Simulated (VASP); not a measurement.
# Band-edge properties of CdCl2 (P-4m2), part 2 of 10

Aim: the gap of CdCl2, the masses at its band edges and their response to strain. The start is a computed cell from the Materials Project.

VASP 6.6.1, plane waves and PAW; the level of theory is named at each step.

So far: Starting point; Relaxation of the atoms.

### 3. Bands on a dense mesh

Level of this step: PBEsol; plane waves and PAW (Cd, Cl) (VASP).

A dense even mesh and a path are solved together, since either alone can miss a band edge.

INCAR reads:

```
SYSTEM = CdCl2
PREC = Accurate
ENCUT = 400
EDIFF = 1E-06
NELM = 100
ISMEAR = 0
SIGMA = 0.02
LREAL = .FALSE.
ALGO = Normal
GGA = PS
NBANDS = 26
LORBIT = 11
LWAVE = .FALSE.
LCHARG = .FALSE.
KPAR = 4
ISIF = 2
```

POSCAR reads:

```
CdCl2
1.0
    4.0770760000      0.0000000000      0.0000000000
    0.0000000000      4.0770760000      0.0000000000
    0.0000000000      0.0000000000      5.3465560000
Cd Cl
1 2
Direct
    0.5000000000      0.5000000000      0.5000000000
    0.0000000000      0.5000000000      0.2354569280
    0.5000000000      0.0000000000      0.7645430720
```

KPOINTS reads:

```
Automatic mesh
0
Gamma
10 10 8
0 0 0
```

KPOINTS_OPT reads:

```
Line mode
24
Line-mode
Reciprocal
  0.00000000   0.00000000   0.00000000 GAMMA
  0.00000000   0.50000000   0.00000000 X

  0.00000000   0.50000000   0.00000000 X
  0.50000000   0.50000000   0.00000000 M

  0.50000000   0.50000000   0.00000000 M
  0.00000000   0.00000000   0.00000000 GAMMA

  0.00000000   0.00000000   0.00000000 GAMMA
  0.00000000   0.00000000   0.50000000 Z

  0.00000000   0.00000000   0.50000000 Z
  0.00000000   0.50000000   0.50000000 R

  0.00000000   0.50000000   0.50000000 R
  0.50000000   0.50000000   0.50000000 A

  0.50000000   0.50000000   0.50000000 A
  0.00000000   0.00000000   0.50000000 Z

  0.00000000   0.50000000   0.00000000 X
  0.00000000   0.50000000   0.50000000 R

  0.50000000   0.50000000   0.00000000 M
  0.50000000   0.50000000   0.50000000 A
```

Potentials, in the order of the species: Cd and Cl (PBE family, release 64).

On the command line:

```console
$ mpirun -np 4 vasp_std
```

The program printed:

```text
[banner, memory and clock lines left out]
running    4 mpi-ranks, on    1 nodes
 distrk:  each k-point on    1 cores,    4 groups
 distr:  one band on    1 cores,    1 groups

 POSCAR found type information on POSCAR CdCl
 POSCAR found :  2 types and       3 ions
 [... a notice as in an earlier step ...]

 LDA part: xc-table for (Slater+PW92), standard interpolation
 POSCAR, INCAR and KPOINTS ok, starting setup
 FFT: planning ... GRIDC
 FFT: planning ... GRID_SOFT
 FFT: planning ... GRID
 WAVECAR not read
 entering main loop
       N       E                     dE             d eps       ncg     rms          rms(c)
DAV:   1     0.154674292419E+03    0.15467E+03   -0.10294E+04  5484   0.717E+02
DAV:   2     0.476271443466E+00   -0.15420E+03   -0.14775E+03  6618   0.209E+02
DAV:   3    -0.875723081396E+01   -0.92335E+01   -0.91935E+01  6758   0.524E+01
DAV:   4    -0.884224871876E+01   -0.85018E-01   -0.84997E-01  6820   0.520E+00
DAV:   5    -0.884355789456E+01   -0.13092E-02   -0.13091E-02  6864   0.638E-01    0.800E+00
DAV:   6    -0.822317666646E+01    0.62038E+00   -0.77300E-01  6902   0.111E+01    0.662E+00
DAV:   7    -0.816603569525E+01    0.57141E-01   -0.32044E-01  6764   0.331E+00    0.322E+00
DAV:   8    -0.816197971107E+01    0.40560E-02   -0.71418E-02  6710   0.237E+00    0.576E-01
DAV:   9    -0.816065122025E+01    0.13285E-02   -0.92904E-03  6640   0.113E+00    0.211E-01
DAV:  10    -0.816093878899E+01   -0.28757E-03   -0.13474E-03  6306   0.261E-01    0.656E-02
DAV:  11    -0.816103470011E+01   -0.95911E-04   -0.12501E-04  6600   0.658E-02    0.325E-02
DAV:  12    -0.816107092880E+01   -0.36229E-04   -0.35028E-05  5880   0.304E-02    0.631E-03
DAV:  13    -0.816107435499E+01   -0.34262E-05   -0.42904E-06  6698   0.146E-02    0.688E-03
DAV:  14    -0.816107521512E+01   -0.86012E-06   -0.92426E-07  5070   0.532E-03
   1 F= -.81610752E+01 E0= -.81610752E+01  d E =-.671900E-34
 Start KPOINTS_OPT (optional k-point list driver)
k-point batch [1-105\216]
       N       E                     dE             ncg
DAV:   1    -0.691352918958E+03   -0.40399E+05     5508
DAV:   2    -0.167822692492E+05   -0.16091E+05     6570
DAV:   3    -0.177388623203E+05   -0.95659E+03     6846
DAV:   4    -0.177478122263E+05   -0.89499E+01     6478
DAV:   5    -0.177479482970E+05   -0.13607E+00     6874
DAV:   6    -0.177479510266E+05   -0.27295E-02     6610
DAV:   7    -0.177479510878E+05   -0.61218E-04     6872
DAV:   8    -0.177479510890E+05   -0.12293E-05     4806
DAV:   9    -0.177479510892E+05   -0.18133E-06     4236
[...]
k-point batch [211-216\216]
       N       E                     dE             ncg
DAV:   1     0.659575092042E+05   -0.49031E+04      312
DAV:   2     0.650869225475E+05   -0.87059E+03      374
DAV:   3     0.650366719404E+05   -0.50251E+02      374
DAV:   4     0.650362364524E+05   -0.43549E+00      416
DAV:   5     0.650362296724E+05   -0.67800E-02      392
DAV:   6     0.650362295373E+05   -0.13515E-03      424
DAV:   7     0.650362295343E+05   -0.30305E-05      360
DAV:   8     0.650362295342E+05   -0.63512E-07      368
```

Elapsed: 40 s, on 4 MPI ranks of Intel Xeon Platinum 8488C (Sapphire Rapids), shared host; peak memory 1.4 GiB; 2.6 min of CPU time.

From OUTCAR (step 3):

```text
The static configuration has the point symmetry D_2d.

 Found    105 irreducible k-points:

   k-points           NKPTS =    105   k-points in BZ     NKDIM =    105   number of bands    NBANDS=     26

   NELECT =      26.0000    total number of electrons

 E-fermi :  -1.3462

 k-point     1 :       0.0000    0.0000    0.0000
  band No.  band energies     occupation
    ...
      9      -2.8425      2.00000
     10      -2.8425      2.00000
     11      -1.5628      2.00000
     12      -1.5113      2.00000
     13      -1.5113      2.00000
     14       1.4744      0.00000
     15       4.4225      0.00000
     16       6.6841      0.00000
     17       8.0998      0.00000
     18       8.0998      0.00000
    ...

 k-point     2 :       0.1000    0.0000    0.0000
  band No.  band energies     occupation
    ...
      9      -2.9521      2.00000
     10      -2.8073      2.00000
     11      -1.6705      2.00000
     12      -1.6174      2.00000
     13      -1.5249      2.00000
     14       1.7017      0.00000
     15       4.5980      0.00000
     16       6.7039      0.00000
     17       8.0643      0.00000
     18       8.1206      0.00000
    ...

  Total       -0.3745304     -0.3745304     -0.1140732      0.0000000      0.0000000      0.0000000
  in kB       -6.7518983     -6.7518983     -2.0564713      0.0000000      0.0000000      0.0000000
  external PRESSURE =      -5.1867560 kB  Pullay stress =       0.0000000 kB

 POSITION                                       TOTAL-FORCE (eV/Angst)
 -----------------------------------------------------------------------------------
      2.03854      2.03854      2.67328         0.000000     -0.000000      0.000000
      0.00000      2.03854      1.25888         0.000000      0.000000     -0.000258
      2.03854      0.00000      4.08767         0.000000      0.000000      0.000258
 -----------------------------------------------------------------------------------
    total drift:                                0.000000      0.000000      0.000000

  FREE ENERGIE OF THE ION-ELECTRON SYSTEM (eV)
  ---------------------------------------------------
  free  energy   TOTEN  =        -8.1610752151 eV

  energy  without entropy=       -8.1610752151  energy(sigma->0) =       -8.16107522

 total charge
# of ion       s       p       d       tot
------------------------------------------
    1        0.370   0.284   9.599  10.254
    2        1.588   3.482   0.000   5.070
    3        1.588   3.482   0.000   5.070
--------------------------------------------------
tot          3.547   7.248   9.599  20.395

[... 5 parts as in an earlier step ...]

[... 7 further parts left out ...]
```

This step gave:

```yaml
scf_cycles: 14
bands: 26
irreducible_k_points: 105
fermi_energy: -1.346 eV
pressure: -0.5187 GPa
least_gap_on_mesh_and_path: 2.986 eV
least_direct_gap_on_mesh_and_path: 2.986 eV
```

Electronic bands along the path, in eV, zero at the valence-band top; v1 is the highest filled band, c1 the lowest empty one:

```tsv
point	v4	v3	v2	v1	c1	c2	c3	c4
Γ	-1.33	-0.05	0.00	0.00	2.99	5.93	8.20	9.61
0.48 of the way	-1.15	-0.62	-0.36	-0.08	3.96	6.79	8.02	9.68
X	-1.01	-0.98	-0.88	-0.23	4.98	7.44	7.96	9.63
0.48 of the way	-1.38	-1.05	-1.04	-0.40	5.46	6.88	7.37	9.17
M	-1.26	-1.19	-1.19	-0.46	5.72	6.26	6.26	9.43
0.52 of the way	-1.51	-0.80	-0.57	-0.32	4.69	7.37	7.61	9.14
Γ	-1.33	-0.05	0.00	0.00	2.99	5.93	8.20	9.61
0.48 of the way	-1.22	-0.41	-0.12	-0.12	3.59	5.99	8.48	9.68
Z	-1.05	-0.77	-0.31	-0.31	4.40	5.84	9.18	9.69
0.52 of the way	-0.93	-0.48	-0.30	-0.26	4.46	6.94	8.21	9.23
R	-0.82	-0.39	-0.27	-0.22	4.29	7.41	8.52	8.81
0.52 of the way	-1.80	-0.81	-0.67	-0.43	5.47	7.78	7.91	9.42
A	-1.41	-1.41	-1.07	-0.72	6.20	7.59	7.59	10.08
0.48 of the way	-1.31	-1.03	-0.38	-0.25	5.20	7.85	8.14	8.29
Z	-1.05	-0.77	-0.31	-0.31	4.40	5.84	9.18	9.69
jump to X	-1.01	-0.98	-0.88	-0.23	4.98	7.44	7.96	9.63
0.48 of the way	-0.85	-0.69	-0.57	-0.22	4.65	7.46	8.20	9.19
R	-0.82	-0.39	-0.27	-0.22	4.29	7.41	8.52	8.81
jump to M	-1.26	-1.19	-1.19	-0.46	5.72	6.26	6.26	9.43
0.48 of the way	-1.30	-1.30	-1.19	-0.56	5.95	6.78	6.78	9.68
A	-1.41	-1.41	-1.07	-0.72	6.20	7.59	7.59	10.08
```

Of the projections kept (Cd, Cl), the largest for each band there; the rest of the weight can lie on other orbitals:

```tsv
point	v4	v3	v2	v1	c1	c2	c3	c4
Γ	Cl 0.86	Cl 0.89	Cl 0.91	Cl 0.91	Cd 0.54	Cd 0.87	Cd 0.87	Cd 0.80
X	Cl 0.93	Cl 0.83	Cl 0.80	Cl 0.97	Cd 0.54	Cl 0.68	Cd 0.65	Cd 0.83
M	Cl 0.90	Cl 0.92	Cl 0.92	Cl 1.00	Cd 0.65	Cd 0.69	Cd 0.69	Cd 0.70
Γ	Cl 0.86	Cl 0.89	Cl 0.91	Cl 0.91	Cd 0.54	Cd 0.87	Cd 0.87	Cd 0.80
Z	Cl 0.84	Cl 0.85	Cl 0.93	Cl 0.93	Cl 0.55	Cd 0.64	Cd 0.84	Cd 0.51
R	Cl 0.80	Cl 0.86	Cl 0.96	Cl 0.97	Cd 0.66	Cl 0.61	Cl 0.58	Cd 0.89
```

At this level the gap is 2.99 eV.

The path shows a direct gap of 2.99 eV (valence top at Γ, conduction bottom at Γ).

### 4. Effective masses

Masses follow from the curvature at each edge; two step lengths test the parabola and the numerical noise.

INCAR reads:

```
SYSTEM = CdCl2
PREC = Accurate
ENCUT = 400
EDIFF = 1E-08
NELM = 100
ISMEAR = 0
SIGMA = 0.02
LREAL = .FALSE.
ALGO = Normal
GGA = PS
NBANDS = 19
LORBIT = 11
LWAVE = .FALSE.
LCHARG = .FALSE.
KPAR = 4
```

POSCAR is that of step 3.

KPOINTS reads:

```
Automatic mesh
0
Gamma
8 8 6
0 0 0
```

KPOINTS_OPT reads:

```
points round the band edges
26
Reciprocal
  0.0000000000   0.0000000000   0.0000000000 1
  0.0000000000   0.0000000000   0.0000000000 1
 -0.0051910944   0.0000000000   0.0000000000 1
  0.0051910944   0.0000000000   0.0000000000 1
  0.0000000000  -0.0051910944   0.0000000000 1
  0.0000000000   0.0051910944   0.0000000000 1
  0.0000000000   0.0000000000  -0.0068074465 1
  0.0000000000   0.0000000000   0.0068074465 1
 -0.0194666040   0.0000000000   0.0000000000 1
  0.0194666040   0.0000000000   0.0000000000 1
  0.0000000000  -0.0194666040   0.0000000000 1
  0.0000000000   0.0194666040   0.0000000000 1
  0.0000000000   0.0000000000  -0.0255279245 1
  0.0000000000   0.0000000000   0.0255279245 1
 -0.0051910944   0.0000000000   0.0000000000 1
  0.0051910944   0.0000000000   0.0000000000 1
  0.0000000000  -0.0051910944   0.0000000000 1
  0.0000000000   0.0051910944   0.0000000000 1
  0.0000000000   0.0000000000  -0.0068074465 1
  0.0000000000   0.0000000000   0.0068074465 1
 -0.0194666040   0.0000000000   0.0000000000 1
  0.0194666040   0.0000000000   0.0000000000 1
  0.0000000000  -0.0194666040   0.0000000000 1
  0.0000000000   0.0194666040   0.0000000000 1
  0.0000000000   0.0000000000  -0.0255279245 1
  0.0000000000   0.0000000000   0.0255279245 1
```

On the command line:

```console
$ mpirun -np 4 vasp_std
```

The program printed:

```text
[... set-up lines as in an earlier step ...]
 entering main loop
       N       E                     dE             d eps       ncg     rms          rms(c)
DAV:   1     0.159104755192E+03    0.15910E+03   -0.10863E+04  2288   0.983E+02
DAV:   2     0.129029422997E+01   -0.15781E+03   -0.15339E+03  2776   0.263E+02
DAV:   3    -0.873007195988E+01   -0.10020E+02   -0.99892E+01  2644   0.680E+01
DAV:   4    -0.884187440389E+01   -0.11180E+00   -0.11177E+00  2804   0.766E+00
DAV:   5    -0.884352051386E+01   -0.16461E-02   -0.16461E-02  2732   0.892E-01    0.800E+00
DAV:   6    -0.822149492914E+01    0.62203E+00   -0.11091E+00  2861   0.152E+01    0.660E+00
DAV:   7    -0.816604117851E+01    0.55454E-01   -0.40389E-01  2595   0.472E+00    0.322E+00
DAV:   8    -0.816265473864E+01    0.33864E-02   -0.90714E-02  2859   0.353E+00    0.616E-01
DAV:   9    -0.816050012274E+01    0.21546E-02   -0.13555E-02  2603   0.164E+00    0.199E-01
DAV:  10    -0.816091665743E+01   -0.41653E-03   -0.15854E-03  2533   0.292E-01    0.659E-02
DAV:  11    -0.816097750940E+01   -0.60852E-04   -0.65514E-05  2820   0.714E-02    0.334E-02
DAV:  12    -0.816103776113E+01   -0.60252E-04   -0.65748E-05  2457   0.633E-02    0.555E-03
DAV:  13    -0.816103955907E+01   -0.17979E-05   -0.34881E-06  3020   0.193E-02    0.649E-03
DAV:  14    -0.816104052035E+01   -0.96128E-06   -0.12068E-06  2484   0.700E-03    0.344E-03
DAV:  15    -0.816104055428E+01   -0.33936E-07   -0.48634E-08  3015   0.157E-03    0.588E-04
DAV:  16    -0.816104055536E+01   -0.10727E-08   -0.53578E-09  2033   0.476E-04
   1 F= -.81610406E+01 E0= -.81610406E+01  d E =-.262290E-31
 Start KPOINTS_OPT (optional k-point list driver)
k-point batch [1-26\26]
       N       E                     dE             ncg
DAV:   1     0.202247632527E+04   -0.10865E+04      988
DAV:   2    -0.212176052498E+04   -0.41442E+04     1277
DAV:   3    -0.239376875271E+04   -0.27201E+03     1111
DAV:   4    -0.239661759208E+04   -0.28488E+01     1099
DAV:   5    -0.239666778735E+04   -0.50195E-01     1199
DAV:   6    -0.239666878594E+04   -0.99859E-03     1161
DAV:   7    -0.239666880847E+04   -0.22525E-04     1244
DAV:   8    -0.239666880899E+04   -0.51849E-06     1166
DAV:   9    -0.239666880900E+04   -0.12129E-07      758
DAV:  10    -0.239666880900E+04   -0.25070E-08      692
```

The job ended after 12 s (4 MPI ranks; peak memory 0.95 GiB).

From OUTCAR (step 4):

```text
The static configuration has the point symmetry D_2d.

 Found     60 irreducible k-points:

   NELECT =      26.0000    total number of electrons

 E-fermi :  -1.3527

 k-point     1 :       0.0000    0.0000    0.0000
  band No.  band energies     occupation
    ...
      9      -2.8426      2.00000
     10      -2.8426      2.00000
     11      -1.5630      2.00000
     12      -1.5114      2.00000
     13      -1.5114      2.00000
     14       1.4744      0.00000
     15       4.4227      0.00000
     16       6.6840      0.00000
     17       8.0998      0.00000
     18       8.0998      0.00000
    ...

 k-point     2 :       0.1250    0.0000    0.0000
  band No.  band energies     occupation
    ...
      9      -3.0036      2.00000
     10      -2.7882      2.00000
     11      -1.7455      2.00000
     12      -1.6488      2.00000
     13      -1.5327      2.00000
     14       1.8145      0.00000
     15       4.6916      0.00000
     16       6.6997      0.00000
     17       8.0739      0.00000
     18       8.1306      0.00000
    ...

  Total       -0.3739572     -0.3739572     -0.1138069      0.0000000      0.0000000      0.0000000
  in kB       -6.7415662     -6.7415662     -2.0516695      0.0000000      0.0000000      0.0000000
  external PRESSURE =      -5.1782673 kB  Pullay stress =       0.0000000 kB

 POSITION                                       TOTAL-FORCE (eV/Angst)
 -----------------------------------------------------------------------------------
      2.03854      2.03854      2.67328        -0.000000      0.000000      0.000000
      0.00000      2.03854      1.25888        -0.000000     -0.000000     -0.000284
      2.03854      0.00000      4.08767         0.000000     -0.000000      0.000284
 -----------------------------------------------------------------------------------
    total drift:                                0.000000      0.000000      0.000000

  FREE ENERGIE OF THE ION-ELECTRON SYSTEM (eV)
  ---------------------------------------------------
  free  energy   TOTEN  =        -8.1610405554 eV

  energy  without entropy=       -8.1610405554  energy(sigma->0) =       -8.16104056

[... 9 parts as in an earlier step ...]

[... 5 further parts left out ...]
```

Numbers from this step:

| Item | Value |
| --- | --- |
| SCF cycles | 16 |
| bands | 19 |
| irreducible k-points | 60 |
| Fermi energy | -1.353 eV |
| pressure | -0.5178 GPa |

Central differences; holes have negative curvature. Effective masses along the Cartesian axes:

```tsv
edge	band from the gap	direction	step (Å⁻¹)	mass (electron masses)
VBM	-1	x	0.008	-6.624
VBM	-2	x	0.008	-0.5147
VBM	-1	y	0.008	-6.624
VBM	-2	y	0.008	-0.5147
VBM	-1	z	0.008	-2.191
VBM	-2	z	0.008	-2.191
VBM	-1	x	0.03	-6.644
VBM	-2	x	0.03	-0.5174
VBM	-1	y	0.03	-6.644
VBM	-2	y	0.03	-0.5174
VBM	-1	z	0.03	-2.193
VBM	-2	z	0.03	-2.193
CBM	1	x	0.008	0.3641
CBM	1	y	0.008	0.3641
CBM	1	z	0.008	0.4097
CBM	1	x	0.03	0.3653
CBM	1	y	0.03	0.3653
CBM	1	z	0.03	0.4106
```

The run ends at a pressure of -0.52 GPa, with forces up to 2.8e-4 eV/Å.

[end of part 2 of 10]

[Lines on the potential files, build, host, timing and source positions are cut from VASP's logs without a mark.]

[Logs are printed without paths, hosts, clocks, repeated set-up lines and the standing remarks that a program may print on its own settings, such as how far it seeks lower states.]

[Hosts, paths, dates, database ids (printed as entryN), source tags and the programs' standing remarks are cut or masked in the printed files.]

[In band tables of VASP the shares of atoms and orbitals are scaled to a sum of 1 inside the atoms' spheres.]

[Gaps and slopes under strain along one axis are those of the sampled path and mesh points; where strain splits equal valleys, another of them can be the edge.]
